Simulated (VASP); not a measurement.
# ZnIr (P-6m2) in VASP: further runs

One crystal, ZnIr, is run at these levels: PBEsol; tasks: single point.

Program: VASP 6.6.1. These are calculated values, not measurements. Logs are shortened: lines on timing, memory, paths and dates and some standing lists are left out, and cuts for length are marked.

## (1) Starting point

The structure is hexagonal, space group P-6m2 (No. 187). The conventional cell has a = 2.932 Å, b = 2.932 Å, c = 3.736 Å, α = 90.00°, β = 90.00°, γ = 120.00°. Around Zn (site symmetry -6m2) lie 6 Ir at 2.52 Å. Around Ir (site symmetry -6m2) lie 6 Zn at 2.52 Å.

The cell comes from a database or a generator and needn't be the stable form of this composition.

## (2) Single point, PBEsol

Input file INCAR:

```
ALGO     = Normal         # electronic algorithm
EDIFF    = 1E-6           # SCF threshold, eV
ENCUT    = 520            # plane-wave cutoff, eV
GGA      = PS             # functional
ISIF     = 2              # what is computed and relaxed
ISMEAR   = 0              # smearing method
LASPH    = T              # aspherical terms in the spheres
LCHARG   = F              # write CHGCAR
LREAL    = F              # projectors in reciprocal space
LWAVE    = F              # write WAVECAR
NBANDS   = 18             # bands
NELM     = 100            # most SCF steps
PREC     = Accurate       # precision mode
SIGMA    = 0.15           # smearing width, eV
```

Input file KPOINTS:

```
k-points
0
Gamma
  21 21 12
```

Input file POSCAR:

```
ZnIr
1.0
    2.9317768195      0.0000000000      0.0000000000
   -1.4658884097      2.5389932039      0.0000000000
    0.0000000000      0.0000000000      3.7363046923
Zn Ir
1 1
Direct
    0.6666666667      0.3333333333      0.5000000000
    0.0000000000      0.0000000000      0.0000000000
```

Potentials or basis: VASP PAW PBE potentials, release 64 (Zn, Ir).

Command:

```sh
cat potpaw_PBE.64/Zn/POTCAR potpaw_PBE.64/Ir/POTCAR > POTCAR
mpirun -np 1 vasp_std > vasp.out
```

OUTCAR:

```text
EDIFF = 1E-6
   ENCUT = 520
   GGA = PS
   ISIF = 2
   ISMEAR = 0
   LASPH = T
   LREAL = F
   NELM = 100
   PREC = Accurate

 ion  position               nearest neighbor table
   1  0.667  0.333  0.500-   2 2.52   2 2.52   2 2.52   2 2.52   2 2.52   2 2.52
   2  0.000  0.000  0.000-   1 2.52   1 2.52   1 2.52   1 2.52   1 2.52   1 2.52

  LATTYP: Found a hexagonal cell.
 ALAT       =     2.9317768195
 C/A-ratio  =     1.2744164793

  Lattice vectors:

 A1 = (   2.9317768195,   0.0000000000,   0.0000000000)
 A2 = (  -1.4658884097,   2.5389932039,   0.0000000000)
 A3 = (   0.0000000000,   0.0000000000,   3.7363046923)

Analysis of symmetry for initial positions (statically):
=====================================================================
 Subroutine PRICEL returns:
 Original cell was already a primitive cell.

 Routine SETGRP: Setting up the symmetry group for a
 hexagonal supercell.

 Subroutine GETGRP returns: Found 12 space group operations
 (whereof 12 operations were pure point group operations)
 out of a pool of 24 trial point group operations.

The static configuration has the point symmetry D_3h.

Analysis of symmetry for dynamics (positions and initial velocities):
=====================================================================
 Subroutine PRICEL returns:
 Original cell was already a primitive cell.

 Routine SETGRP: Setting up the symmetry group for a
 hexagonal supercell.

 Subroutine GETGRP returns: Found 12 space group operations
 (whereof 12 operations were pure point group operations)
 out of a pool of 24 trial point group operations.

The dynamic configuration has the point symmetry D_3h.

 Subroutine INISYM returns: Found 12 space group operations
 (whereof 12 operations are pure point group operations),
 and found     1 'primitive' translations

----------------------------------------------------------------------------------------

                                     Primitive cell

  volume of cell :      27.8122

  direct lattice vectors                    reciprocal lattice vectors
     2.931776820  0.000000000  0.000000000     0.341090083  0.196928451  0.000000000
    -1.465888410  2.538993204  0.000000000     0.000000000  0.393856903  0.000000000
     0.000000000  0.000000000  3.736304692     0.000000000  0.000000000  0.267644125

  length of vectors
     2.931776820  2.931776819  3.736304692     0.393856903  0.393856903  0.267644125

  position of ions in fractional coordinates (direct lattice)
     0.666666667  0.333333333  0.500000000
     0.000000000  0.000000000  0.000000000

  ion indices of the primitive-cell ions
   primitive index   ion index
                 1           1
                 2           2

----------------------------------------------------------------------------------------

 KPOINTS: k-points

Automatic generation of k-mesh.
 Grid dimensions read from file:
 generate k-points for:   21   21   12

 Generating k-lattice:

  Cartesian coordinates                     Fractional coordinates (reciprocal lattice)
     0.016242385  0.009377545  0.000000000     0.047619048  0.000000000  0.000000000
     0.000000000  0.018755091  0.000000000     0.000000000  0.047619048  0.000000000
     0.000000000  0.000000000  0.022303677     0.000000000  0.000000000  0.083333333

  Length of vectors
     0.018755091  0.018755091  0.022303677

  Shift w.r.t. Gamma in fractional coordinates (k-lattice)
     0.000000000  0.000000000  0.000000000

 Subroutine IBZKPT returns following result:
 ===========================================

 Found    336 irreducible k-points:

 Following reciprocal coordinates:
            Coordinates               Weight
  0.000000  0.000000  0.000000      1.000000
  0.047619 -0.000000  0.000000      6.000000
  0.095238  0.000000  0.000000      6.000000
  0.142857  0.000000  0.000000      6.000000
  0.190476  0.000000  0.000000      6.000000
  0.238095  0.000000  0.000000      6.000000
[... 16 lines left out ...]
  0.142857  0.095238  0.000000     12.000000
  0.190476  0.095238  0.000000     12.000000
 [... further k-points ...]
   k-points           NKPTS =    336   k-points in BZ     NKDIM =    336   number of bands    NBANDS=     18
   number of dos      NEDOS =    301   number of ions     NIONS =      2
   total plane-waves  NPLWV =  16128
   dimension x,y,z NGX =    24 NGY =   24 NGZ =   28
   dimension x,y,z NGXF=    48 NGYF=   48 NGZF=   56
   ions per type =               1   1
   NGX,Y,Z   is equivalent  to a cutoff of  13.61, 13.61, 12.46 a.u.
   NGXF,Y,Z  is equivalent  to a cutoff of  27.22, 27.22, 24.92 a.u.
 SYSTEM =  unknown system
   PREC   = accura    normal or accurate (medium, high low for compatibility)
   ISTART =      0    job   : 0-new  1-cont  2-samecut
   ICHARG =      2    charge: 1-file 2-atom 10-const
   ISPIN  =      1    spin polarized calculation?
   LNONCOLLINEAR =      F non collinear calculations
   LSORBIT =      F    spin-orbit coupling
   LASPH  =      T    aspherical Exc in radial PAW
   ENCUT  =  520.0 eV  38.22 Ry    6.18 a.u.   5.45  5.45  6.95*2*pi/ulx,y,z
   NELM   =    100;   NELMIN=  2; NELMDL= -5     # of ELM steps
   EDIFF  = 0.1E-05   stopping-criterion for ELM
   LREAL  =      F    real-space projection
   EDIFFG = 0.1E-04   stopping-criterion for IOM
   NSW    =      0    number of steps for IOM
   IBRION =     -1    ionic relax: 0-MD 1-quasi-New 2-CG
   NFREE  =      0    steps in history (QN), initial steepest desc. (CG)
   ISIF   =      2    stress and relaxation
   ISYM   =      2    0-nonsym 1-usesym 2-fastsym
   POTIM  = 0.5000    time-step for ionic-motion
   TEBEG  =    0.0;   TEEND  =   0.0 temperature during run
   PSTRESS=    0.0 pullay stress
   NELECT =      21.0000    total number of electrons
   NUPDOWN=      -1.0000    fix difference up-down
   EMIN   =  10.00;   EMAX   =-10.00  energy-range for DOS
   EFERMI =   0.00;   METHOD = LEGACY
   ISMEAR =     0;   SIGMA  =   0.15  broadening in eV -4-tet -1-fermi 0-gaus
   EFERMI_NEDOS =   21; number of points for ismear=-14 and -15
   IALGO  =     38    algorithm
   IMIX   =      4    mixing-type and parameters
     AMIX     =   0.40;   BMIX     =  1.00
     AMIX_MAG =   1.60;   BMIX_MAG =  1.00
  volume/ion in A,a.u.               =      13.91        93.84
  Fermi-wavevector in a.u.,A,eV,Ry     =   1.490744  2.817097 30.236460  2.222317
  Thomas-Fermi vector in A             =   2.603487
   LORBIT       =      0    0 simple, 1 ext, 2 COOP (PROOUT), +10 PAW based schemes
   GGA     = PS    functional components
   LHFCALC =     F    Hartree Fock is set to
   AEXX    =    0.0000 exact exchange contribution
   IVDW    =     0    specifies the selected vdW correction
   LEPSILON=     F    determine dielectric tensor
   LRPA    =     F    only Hartree local field effects (RPA)
 non-spin polarized calculation
 Gauss-broadening in eV      SIGMA  =   0.15
  energy-cutoff  :      520.00
  volume of cell :       27.81
 maximum number of plane-waves:       794
 NGX is ok and might be reduce to    24
   NGX = 11   NGY = 11   NGZ = 13

 number of electron      21.0000011 magnetization

 Free energy of the ion-electron system (eV)
  ---------------------------------------------------
  ext. energy  EPLUGINS =         0.00000000
  ---------------------------------------------------
  free energy    TOTEN  =       -11.42193774 eV

  energy without entropy =      -11.41465683  energy(sigma->0) =      -11.41829728

 E-fermi :   6.0621     XC(G=0): -13.1864

 val. band max:        6.0491024327   @ k =   0.3333   0.0476   0.0000
 cond. band min:       6.0665979088   @ k =   0.4286  -0.0000   0.5000
 fundamental gap:      0.0174954761
 Fermi energy:         6.0620678470

 k-point     1 :       0.0000    0.0000    0.0000
  band No.  band energies     occupation
      1      -4.2446      2.00000
      2      -1.5166      2.00000
      3      -0.6655      2.00000
      4      -0.6655      2.00000
      5      -0.5593      2.00000
      6      -0.5593      2.00000
[... 10 lines left out ...]
     17      23.9385      0.00000
     18      23.9385      0.00000

 k-point     2 :       0.0476   -0.0000    0.0000
  band No.  band energies     occupation
      1      -4.1808      2.00000
      2      -1.4998      2.00000
      3      -0.6746      2.00000
      4      -0.6548      2.00000
      5      -0.5670      2.00000
      6      -0.5657      2.00000
[... 10 lines left out ...]
     17      24.1547      0.00000
     18      24.3965      0.00000

 k-point     3 :       0.0952    0.0000    0.0000
  band No.  band energies     occupation
      1      -3.9917      2.00000
      2      -1.4532      2.00000
      3      -0.6994      2.00000
      4      -0.6233      2.00000
      5      -0.5902      2.00000
      6      -0.5844      2.00000
[... 10 lines left out ...]
     17      24.4422      0.00000
     18      25.4285      0.00000

 k-point     4 :       0.1429    0.0000    0.0000
  band No.  band energies     occupation
      1      -3.6852      2.00000
      2      -1.3889      2.00000
      3      -0.7322      2.00000
      4      -0.6291      2.00000
      5      -0.6136      2.00000
      6      -0.5738      2.00000
[... 10 lines left out ...]
     17      24.6843      0.00000
     18      24.8392      0.00000

 k-point     5 :       0.1905    0.0000    0.0000
  band No.  band energies     occupation
      1      -3.2760      2.00000
      2      -1.3259      2.00000
      3      -0.7574      2.00000
      4      -0.6831      2.00000
      5      -0.6507      2.00000
      6      -0.5101      2.00000
[... 10 lines left out ...]
     17      23.7896      0.00000
     18      24.8763      0.00000

 k-point     6 :       0.2381    0.0000    0.0000
  band No.  band energies     occupation
      1      -2.7905      2.00000
      2      -1.2874      2.00000
      3      -0.7500      2.00000
      4      -0.7473      2.00000
      5      -0.6922      2.00000
      6      -0.4375      2.00000
[... 10 lines left out ...]
     17      22.8888      0.00000
     18      24.6388      0.00000

 k-point     7 :       0.2857    0.0000    0.0000
  band No.  band energies     occupation
      1      -2.2789      2.00000
      2      -1.2874      2.00000
      3      -0.8254      2.00000
      4      -0.7345      2.00000
      5      -0.6621      2.00000
      6      -0.3623      2.00000
[... 10 lines left out ...]
     17      22.1489      0.00000
     18      23.7108      0.00000

 k-point     8 :       0.3333    0.0000    0.0000
  band No.  band energies     occupation
      1      -1.8338      2.00000
      2      -1.3159      2.00000
      3      -0.9019      2.00000
      4      -0.7738      2.00000
      5      -0.4489      2.00000
      6      -0.2910      2.00000
[... 10 lines left out ...]
     17      21.5799      0.00000
     18      22.8735      0.00000
[... 229 lines left out ...]
     17      21.0365      0.00000
     18      22.6346      0.00000

 k-point    20 :       0.4286    0.0476    0.0000
  band No.  band energies     occupation
      1      -1.4450      2.00000
      2      -1.3079      2.00000
      3      -1.0644      2.00000
      4      -0.8175      2.00000
      5      -0.2187      2.00000
      6       0.5780      2.00000
[... 10 lines left out ...]
     17      20.8897      0.00000
     18      22.5988      0.00000

 k-point    21 :       0.4762    0.0476    0.0000
  band No.  band energies     occupation
      1      -1.4473      2.00000
      2      -1.2937      2.00000
      3      -1.0787      2.00000
      4      -0.8234      2.00000
      5      -0.2021      2.00000
      6       0.7173      2.00000
[... 10 lines left out ...]
     17      20.8510      0.00000
     18      22.5897      0.00000

 k-point    22 :       0.0952    0.0952    0.0000
  band No.  band energies     occupation
      1      -3.5055      2.00000
      2      -1.3533      2.00000
      3      -0.7617      2.00000
      4      -0.6654      2.00000
      5      -0.6172      2.00000
      6      -0.5340      2.00000
[... 10 lines left out ...]
     17      24.3438      0.00000
     18      25.0131      0.00000

 k-point    23 :       0.1429    0.0952    0.0000
  band No.  band energies     occupation
      1      -3.1041      2.00000
      2      -1.2921      2.00000
      3      -0.7996      2.00000
      4      -0.7296      2.00000
      5      -0.6419      2.00000
      6      -0.4583      2.00000
[... 10 lines left out ...]
     17      23.4626      0.00000
     18      25.2552      0.00000

 k-point    24 :       0.1905    0.0952    0.0000
  band No.  band energies     occupation
      1      -2.6289      2.00000
      2      -1.2485      2.00000
      3      -0.8130      2.00000
      4      -0.8067      2.00000
      5      -0.6704      2.00000
      6      -0.3649      2.00000
[... 10 lines left out ...]
     17      22.6701      0.00000
     18      25.0078      0.00000

 [... further k-points ...]

------------------------ aborting loop because EDIFF is reached ----------------------------------------

  FORCE on cell =-STRESS in cart. coord.  units (eV):
  Direction    XX          YY          ZZ          XY          YZ          ZX
  --------------------------------------------------------------------------------------
  -------------------------------------------------------------------------------------
  Total       -1.3309799     -1.3309799      3.8934113     -0.0000000      0.0000000     -0.0000000
  in kB      -76.6738620    -76.6738620    224.2880496     -0.0000000      0.0000000     -0.0000000
  external PRESSURE =      23.6467752 kB  Pullay stress =       0.0000000 kB

 VOLUME and BASIS-vectors are now :
 -----------------------------------------------------------------------------
  energy-cutoff  :      520.00
  volume of cell :       27.81
      direct lattice vectors                 reciprocal lattice vectors
     2.931776820  0.000000000  0.000000000     0.341090083  0.196928451  0.000000000
    -1.465888410  2.538993204  0.000000000     0.000000000  0.393856903  0.000000000
     0.000000000  0.000000000  3.736304692     0.000000000  0.000000000  0.267644125

 POSITION                                       TOTAL-FORCE (eV/Angst)
 -----------------------------------------------------------------------------------
      1.46589      0.84633      1.86815        -0.000000      0.000000      0.000000
      0.00000      0.00000      0.00000         0.000000      0.000000      0.000000
 -----------------------------------------------------------------------------------
    total drift:                                0.000000     -0.000000      0.000000

  FREE ENERGIE OF THE ION-ELECTRON SYSTEM (eV)
  ---------------------------------------------------
  free  energy   TOTEN  =       -11.4219377361 eV

  energy  without entropy=      -11.4146568278  energy(sigma->0) =      -11.41829728
```

Run time: 54 s. Hardware: 1 thread of Intel Xeon Platinum 8488C (Sapphire Rapids), shared host; peak memory 0.3 GiB.

What came out:

* Free energy: -11.4219 eV
* Pressure: 2.4 GPa
* Band gap on the k mesh: none (metal or under the smearing width)

Caveat: the PAW data sets were made with another functional, which shifts forces and pressure a little.

[end of part 1 of 2]
